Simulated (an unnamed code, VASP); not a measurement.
# SnS2 (Berndtite-2T) in two plane-wave programs, part 2 of 2

One calculation is typed for both programs; each brings its own data sets. How far apart do they land? The cell is taken from a series of runs on this material, whose earlier steps may have relaxed, scaled, displaced or heated it; both programs get it as it stands.

VASP 6.6.1 and the unnamed code.

So far: Starting point; VASP: zone-centre phonons, PBE with D3(BJ).

In doubt: the program warns that the response may not be converged on this k-mesh, which bears on the force constants and all frequencies.

## Step 3: unnamed code: zone-centre phonons, PBE with D3(BJ)

Level of this step: the unnamed code beside VASP: Kohn-Sham DFT, plane waves, PBE with D3(BJ) (unnamed code).

The unnamed code runs on its PAW soft_1 files.

The same cell, functional and mesh now go to the unnamed code, which takes its cutoff from its data sets.

input.yaml

```yaml
crystal:
  lattice:
    - [3.7429335168, 0.0, 0.0]
    - [-1.8714667584, 3.2414755102, 0.0]
    - [0.0, 0.0, 5.6911338908]
  atoms:
    - { symbol: S, position: [0.3333333333, 0.6666666667, 0.2551626215] }
    - { symbol: S, position: [0.6666666667, 0.3333333333, 0.7448373785] }
    - { symbol: Sn, position: [0.0, 0.0, 0.0] }
kpoints:
  mp_grid: { grid: [12, 12, 8] }
hamiltonian:
  xc: pbe
  dispersion: d3bj
  pseudopotentials: { kind: paw, paw: { folder: soft_1 } }
scf:
  occupations: { method: fixed }
output:
  eigenvalues: true
phonons:
  method: dfpt
  dielectric: true
  rigid_motions: translations
```

Started as:

```sh
$ dft run input.yaml --threads 4 --pin off --max-ram 10240MiB --backend cpu --events-out ev --progress --plain --runs-dir out
```

Numbers of over 12 decimals in the logs are rounded to 6 here.

What it wrote:

```text
Engine: dft, aarch64-unknown-linux-gnu
Pseudopotentials: kind: paw
Pseudopotential: S, paw, valence charge 6, recommended cutoff 420 eV (normal), soft_1/S.paw
Pseudopotential: Sn, paw, valence charge 14, recommended cutoff 420 eV (normal), soft_1/Sn.paw
Functional definition: PBE
  parameter kappa = 0.804
  parameter beta = 0.066725
  exchange = pbe_x(kappa = kappa, mu = beta*pi^2/3)
  correlation = pbe_c(beta = beta)
Crystal: 3 atoms, lattice volume = 69.048 Å³
Basis set: ecut = 420 eV, 1387 PW (Γ), exchange–correlation on 54×54×80 points (8 copies of the dense FFT grid, shifted against one another)
Bands: 17, of which v1, the nominal top of the filled ones, is band 13 counted from 1 (12 counted from 0)
Symmetry: 12 space group operations
k-points: 320 of 1152 (irreducible under 2 space group operations, time reversal used)
Non-local potential: S, projectors of the file, l = 0: 2, l = 1: 2, l = 2: 1
Non-local potential: Sn, projectors of the file, l = 0: 2, l = 1: 2, l = 2: 2, l = 3: 1
PAW form: soft (Blöchl's): semilocal exchange-correlation on the pseudo side does not see the compensation charge
PAW one-centre angular grid: S, 110 points (default); XC on 64 Gauss nodes
PAW one-centre angular grid: Sn, 590 points (default); XC on 64 Gauss nodes
Initial density: superposition of atomic densities (chi_scale 0.1, normalization cell, long waves kept (reshape's long-wave potential 0.06 eV rms))
Initial wavefunctions: pseudopotential atomic-orbital guess
Functional: x = pbe(κ = 0.804, μ = 0.219515), c = pbe(β = 0.066725)
SCF iter   1: F=—  HF=-7830.629000 eV  |F-HF|=—  |Δ(HF+E_count)|=         —  Δρ=3.14e-2  dr2=7.36e-1  ethr=3.10e-3  ⟨swp⟩=5.0  Hψ=26689  notcnv=0  defer=587
preconditioner: auto → Resta (q_TF=auto, 2.318 Å⁻¹)  ε∞=3.0  [insulator: Δε(μ)=1.115 eV  Ē_g=16.035 eV  n_scr=22 (ndim 8)  ℏωp=22.8 eV  f_vac=0.003  ε∞_Penn≈3.0]
SCF iter   2: F=—  HF=-7830.471474 eV  |F-HF|=—  |Δ(HF+E_count)|=   1.58e-1  Δρ=1.65e-2  dr2=1.74e-1  ethr=2.83e-3  ⟨swp⟩=2.0  Hψ=8443  notcnv=0  defer=505
SCF iter   3: F=—  HF=-7830.452268 eV  |F-HF|=—  |Δ(HF+E_count)|=   1.92e-2  Δρ=2.89e-3  dr2=5.32e-3  ethr=6.71e-4  ⟨swp⟩=2.0  Hψ=7671  notcnv=0  defer=636
SCF iter   4: F=—  HF=-7830.454461 eV  |F-HF|=—  |Δ(HF+E_count)|=   2.19e-3  Δρ=8.94e-4  dr2=1.47e-3  ethr=2.04e-5  ⟨swp⟩=2.9  Hψ=9154  notcnv=0  defer=635
SCF iter   5: F=—  HF=-7830.454188 eV  |F-HF|=—  |Δ(HF+E_count)|=   2.73e-4  Δρ=3.01e-4  dr2=8.44e-5  ethr=5.66e-6  ⟨swp⟩=2.0  Hψ=7653  notcnv=0  defer=635
SCF iter   6: F=—  HF=-7830.454267 eV  |F-HF|=—  |Δ(HF+E_count)|=   7.92e-5  Δρ=1.47e-4  dr2=2.17e-5  ethr=3.25e-7  ⟨swp⟩=2.1  Hψ=10151  notcnv=0  defer=635
SCF iter   7: F=—  HF=-7830.454263 eV  |F-HF|=—  |Δ(HF+E_count)|=   4.08e-6  Δρ=5.77e-5  dr2=4.56e-6  ethr=8.34e-8  ⟨swp⟩=2.1  Hψ=8990  notcnv=0  defer=174
SCF iter   8: F=—  HF=-7830.454263 eV  |F-HF|=—  |Δ(HF+E_count)|=   4.00e-7  Δρ=7.69e-6  dr2=6.45e-8  ethr=1.75e-8  ⟨swp⟩=2.3  Hψ=8403  notcnv=0  defer=18
SCF iter   9: F=—  HF=-7830.454263 eV  |F-HF|=—  |Δ(HF+E_count)|=   2.76e-7  Δρ=1.20e-6  dr2=1.51e-9  ethr=2.48e-10  ⟨swp⟩=2.1  Hψ=8099  notcnv=0  defer=12
SCF iter  10: F=-7830.454263 eV  HF=-7830.454263 eV  |F-HF|=1.49e-10  |Δ(HF+E_count)|=   6.23e-9  Δρ=3.03e-7  dr2=9.43e-11  ethr=1.00e-12  ⟨swp⟩=9.0  Hψ=43744  notcnv=0
SCF 1 converged in 10 iterations: F = -7830.454263 eV  dr2 = 9.43e-11
  greatest PAW one-centre occupation: 0.993 electrons in one spin orbital (limit 2), on the Sn atom at site 2 (counted from 0), in its partial waves of l = 2
DFPT response loops at Γ: preconditioner auto → Resta (q_TF=auto, 2.318 Å⁻¹)  ε∞=7.6 (no band partly filled); β = 1.00, the filter's whole step (`scf.mixing.beta` (0.50) is not read by the response loops at its default; to damp them type it under 1.00, their step now; it binds the ground state too); Broyden in place of MSR1
── the response to a field inside a basis, on 12×12×8 k-points: an SCF that follows is theirs, and a resumed run solves both again ──
Bands: 14, of which v1, the nominal top of the filled ones, is band 13 counted from 1 (12 counted from 0)
k-points: 312 of 1152 (irreducible under 4 space group operations)
Initial density: handed on by an earlier stage of this run
Initial wavefunctions: pseudopotential atomic-orbital guess (no wavefunctions were taken with the density)
Eigensolver: Dense (312 Hₖ)
SCF iter   1: F=—  HF=-7830.445630 eV  |F-HF|=—  |Δ(HF+E_count)|=         —  Δρ=9.68e-5  dr2=1.07e-6  ethr=1.00e-1
preconditioner: auto → Resta (q_TF=auto, 2.318 Å⁻¹)  ε∞=4.0  [insulator: Δε(μ)=1.061 eV  Ē_g=13.231 eV  n_scr=22 (ndim 8)  ℏωp=22.8 eV  f_vac=0.019  ε∞_Penn≈4.0]
SCF iter   2: F=—  HF=-7830.445634 eV  |F-HF|=—  |Δ(HF+E_count)|=   3.26e-6  Δρ=5.15e-5  dr2=3.47e-7  ethr=4.10e-9
SCF iter   3: F=-7830.445635 eV  HF=-7830.445635 eV  |F-HF|=1.07e-8  |Δ(HF+E_count)|=   1.34e-6  Δρ=6.28e-6  dr2=1.59e-8  ethr=1.33e-9
SCF 1 converged in 3 iterations: F = -7830.445635 eV  dr2 = 1.59e-8
DFPT response loops at Γ: preconditioner auto → Resta (q_TF=auto, 2.318 Å⁻¹)  ε∞=7.5 (no band partly filled); β = 1.00, the filter's whole step (`scf.mixing.beta` (0.50) is not read by the response loops at its default; to damp them type it under 1.00, their step now; it binds the ground state too); Broyden in place of MSR1
WARN: field response: ε∞ stands inside a basis, on 12×12×8 points; the force constants stand on the 12×12×8 k-mesh, whose period is 12.31 times the interband length at k = (0.0000, 0.0000, 0.0000), direct gap 1.175 eV, under 14: take them and everything formed from them as unconverged, and compare with a denser kpoints.mp_grid
SCF converged after 10 iterations
Free energy (F): -7830.454263 eV
Harris-Foulkes:  -7830.454263 eV  (|F-HF|=1.49e-10)
Internal energy: -7830.454263 eV  (E = F + TS)
E sigma→0 (E₀):  -7830.454263 eV
Fermi energy:    6.677847 eV
--- Per-component energies (eV) ---
  E_band       = -121.478901
  E_kinetic    = 378.030018
  E_local      = -1687.768664  (includes V_loc(G=0)·N_el)
  E_nonlocal   = 214.264437
  E_hartree    = 781.968547
  E_xc         = -301.990812
  E_vxc        = -243.636324  (∫ρ·V_xc dr)
  E_paw        = -5588.957863  (= ΣΔE_a)
  E_vpaw       = -346.305880  (= ΣTr[D̂ρ^β])
  E_aug_tail   = 0.000295  (compensation charges beyond the density's cutoff)
  E_ewald      = -1625.035046
  E_disp       = -0.965174  (pairwise vdW)
  E_smearing   = -0.000000  (= −TS)
  E_closure    = 0.000000  (closes the sum)
  Σ components = -7830.454263   (vs F -7830.454263, Δ=0.00e0)
--- Band table (eV; the first three rows and the last of 320) ---
  k-point 0: bands = [... 9 lower, 5.6163, 5.8241, 5.8241, 6.6778, 7.8532, 9.7445, 11.5816, 11.5816]
  k-point 1: bands = [... 9 lower, 5.5882, 5.8628, 5.8628, 6.2752, 8.1686, 9.7594, 11.5264, 11.5264]
  k-point 2: bands = [... 9 lower, 5.5415, 5.5634, 5.9352, 5.9352, 8.6397, 9.7923, 11.3988, 11.3988]
  k-point 319: bands = [... 9 lower, 2.9008, 3.6832, 6.0004, 6.0912, 9.0560, 11.6878, 12.3439, 12.8880]
--- Phonons (Γ-DFPT): 4 representative perturbations + reference, on 320 of 1152 k-points (Σ response iterations 12) ---
  k mesh reduced under 2 symmetry operations, with k and −k counted as one. Each operation leaves every solved perturbation unchanged. A smaller set is not considered because the run solves the response to a homogeneous field
  ASR residual: 5.502e-5 → 0.000e0 eV/Å²; symmetrization residual: 3.683e-6 eV/Å²
  pairwise dispersion correction: d3bj (s6 = 1.0, s8 = 0.7875, a1 = 0.4289, a2_bohr = 4.4407), with the weights of each atom's references fixed at the reference crystal's, and the forces and stress that the weights' published response gives there kept as a pressure on the atom's counted neighbours (hamiltonian.dispersion)
  ASR residual per site (eV/Å²): 9.34e-6 9.34e-6 5.50e-5
  Γ frequencies (cm⁻¹): 0.00 0.00 0.00 192.80 192.80 209.05 209.05 295.22 318.29
  ε∞ (high-frequency dielectric tensor):
        9.110094     0.000000     0.000000
        0.000000     9.110094    -0.000000
        0.000000    -0.000000     7.388867
  ε⁰ (static dielectric tensor: ions relaxed, cell fixed):
       20.872550    -0.000000     0.000000
       -0.000000    20.872550    -0.000000
        0.000000    -0.000000     8.068839
  ε⁰ − ε∞ (ionic part):
       11.762456    -0.000000     0.000000
       -0.000000    11.762456    -0.000000
        0.000000    -0.000000     0.679972
  softest optical mode at Γ: 192.80 cm⁻¹; the repairs (sum rule, projections) moved no ω² at Γ by more than (0.64 cm⁻¹)²
  Born effective charges Z* (e; rows j = field, columns β = displacement):
    site 0:
        -2.52696    0.00000   -0.00000
         0.00000   -2.52696   -0.00000
        -0.00000    0.00000   -1.00305
    site 1:
        -2.52696    0.00000   -0.00000
         0.00000   -2.52696   -0.00000
        -0.00000    0.00000   -1.00305
    site 2:
         5.05393   -0.00000    0.00000
        -0.00000    5.05393    0.00000
         0.00000   -0.00000    2.00610
  Z* charge neutrality: 5.011e-4 e pre-enforcement
  solved inside a basis spanned on kpoints, on 12×12×8 k-points, its susceptibility summed on 20×20×12: ε∞ is read to err by 3.8e-2, Z* by 3.3e-2 e (field_mesh: kpoints solves on kpoints); Z* is corrected for what the basis lacks
  optical modes at Γ without the LO–TO term, one row a degenerate level:
      ω (cm⁻¹)  modes    IR ((D/Å)²/amu)
        192.80      2            28.3085
        209.05      2             0.0000
        295.22      1             0.0000
        318.29      1             2.2301
  optical modes at Γ + LO–TO along q̂ = [1.0000, 0.0000, 0.0000]:
      ω (cm⁻¹)  modes    IR ((D/Å)²/amu)
        192.80      1            14.1542
        209.05      2             0.0000
[...]
optical modes at Γ + LO–TO along q̂ = [0.0000, 1.0000, 0.0000]:
      ω (cm⁻¹)  modes    IR ((D/Å)²/amu)
[...]
209.05      2             0.0000
        291.83      1            14.1542
        295.22      1             0.0000
        318.29      1             2.2301
  optical modes at Γ + LO–TO along q̂ = [0.0000, 0.0000, 1.0000]:
      ω (cm⁻¹)  modes    IR ((D/Å)²/amu)
        192.80      2            28.3085
        209.05      2             0.0000
        295.22      1             0.0000
        332.61      1             2.2301
```

Wall time 2.1 min (4 threads of Arm Neoverse V2, shared host); peak memory 1.6 GiB.

Reading the cycles: dr2 is the Hartree energy of the density residual (eV), the measure of convergence; HF is the Harris–Foulkes estimate of the energy, which meets the free energy F at convergence.

## Step 4: Differences

Known differences besides the potentials themselves: fixed occupations in the unnamed code, narrow Gaussian smearing in VASP; the cutoff is 420 eV in the unnamed code and 500 eV in VASP; the unnamed code takes the dispersion share of the force constants at frozen C6 weights, VASP differentiates the full forces; VASP uses finite displacements, the unnamed code perturbation theory. Total energies have different zeros and are not compared.

The two programs side by side:

```
                  quantity  unnamed  VASP  difference
optical mode 1 to 2 (cm⁻¹)   192.8  191.1     +0.90 %
optical mode 3 to 4 (cm⁻¹)   209.1  207.9     +0.54 %
     optical mode 5 (cm⁻¹)   295.2  295.5     -0.11 %
     optical mode 6 (cm⁻¹)   318.3  318.7     -0.12 %
```

Modes are paired by rising frequency, not by their patterns, so a pair may set unlike modes beside each other; they are those without the splitting of longitudinal modes.

## Step 5: Results

| Property | Result |
| --- | --- |
| r.m.s. difference of the optical zone-centre modes, each program's sorted by frequency (zone-centre phonons, PBE with D3(BJ)) | 1.2 cm⁻¹ |
| difference in optical mode 1 to 2 (zone-centre phonons, PBE with D3(BJ)) | +0.9 % |

What this shows: The r.m.s. difference of the optical zone-centre modes, each program's sorted by frequency is 1.2 cm⁻¹ (zone-centre phonons, PBE with D3(BJ)). Among the rows given in per cent, the largest difference of the zone-centre phonons, PBE with D3(BJ) pair is in optical mode 1 to 2, +0.9 %. How closely two codes agree says nothing of how well the functional describes the real material.

[Lines on the potential files, build, host, timing and source positions are cut from VASP's logs without a mark.]

[Logs are printed without paths, hosts, clocks, repeated set-up lines and the standing remarks that a program may print on its own settings, such as how far it seeks lower states.]

[Hosts, paths, dates, database ids (printed as entryN), source tags and the programs' standing remarks are cut or masked in the printed files.]

[VASP runs that did not converge can be left out without a line of their own.]
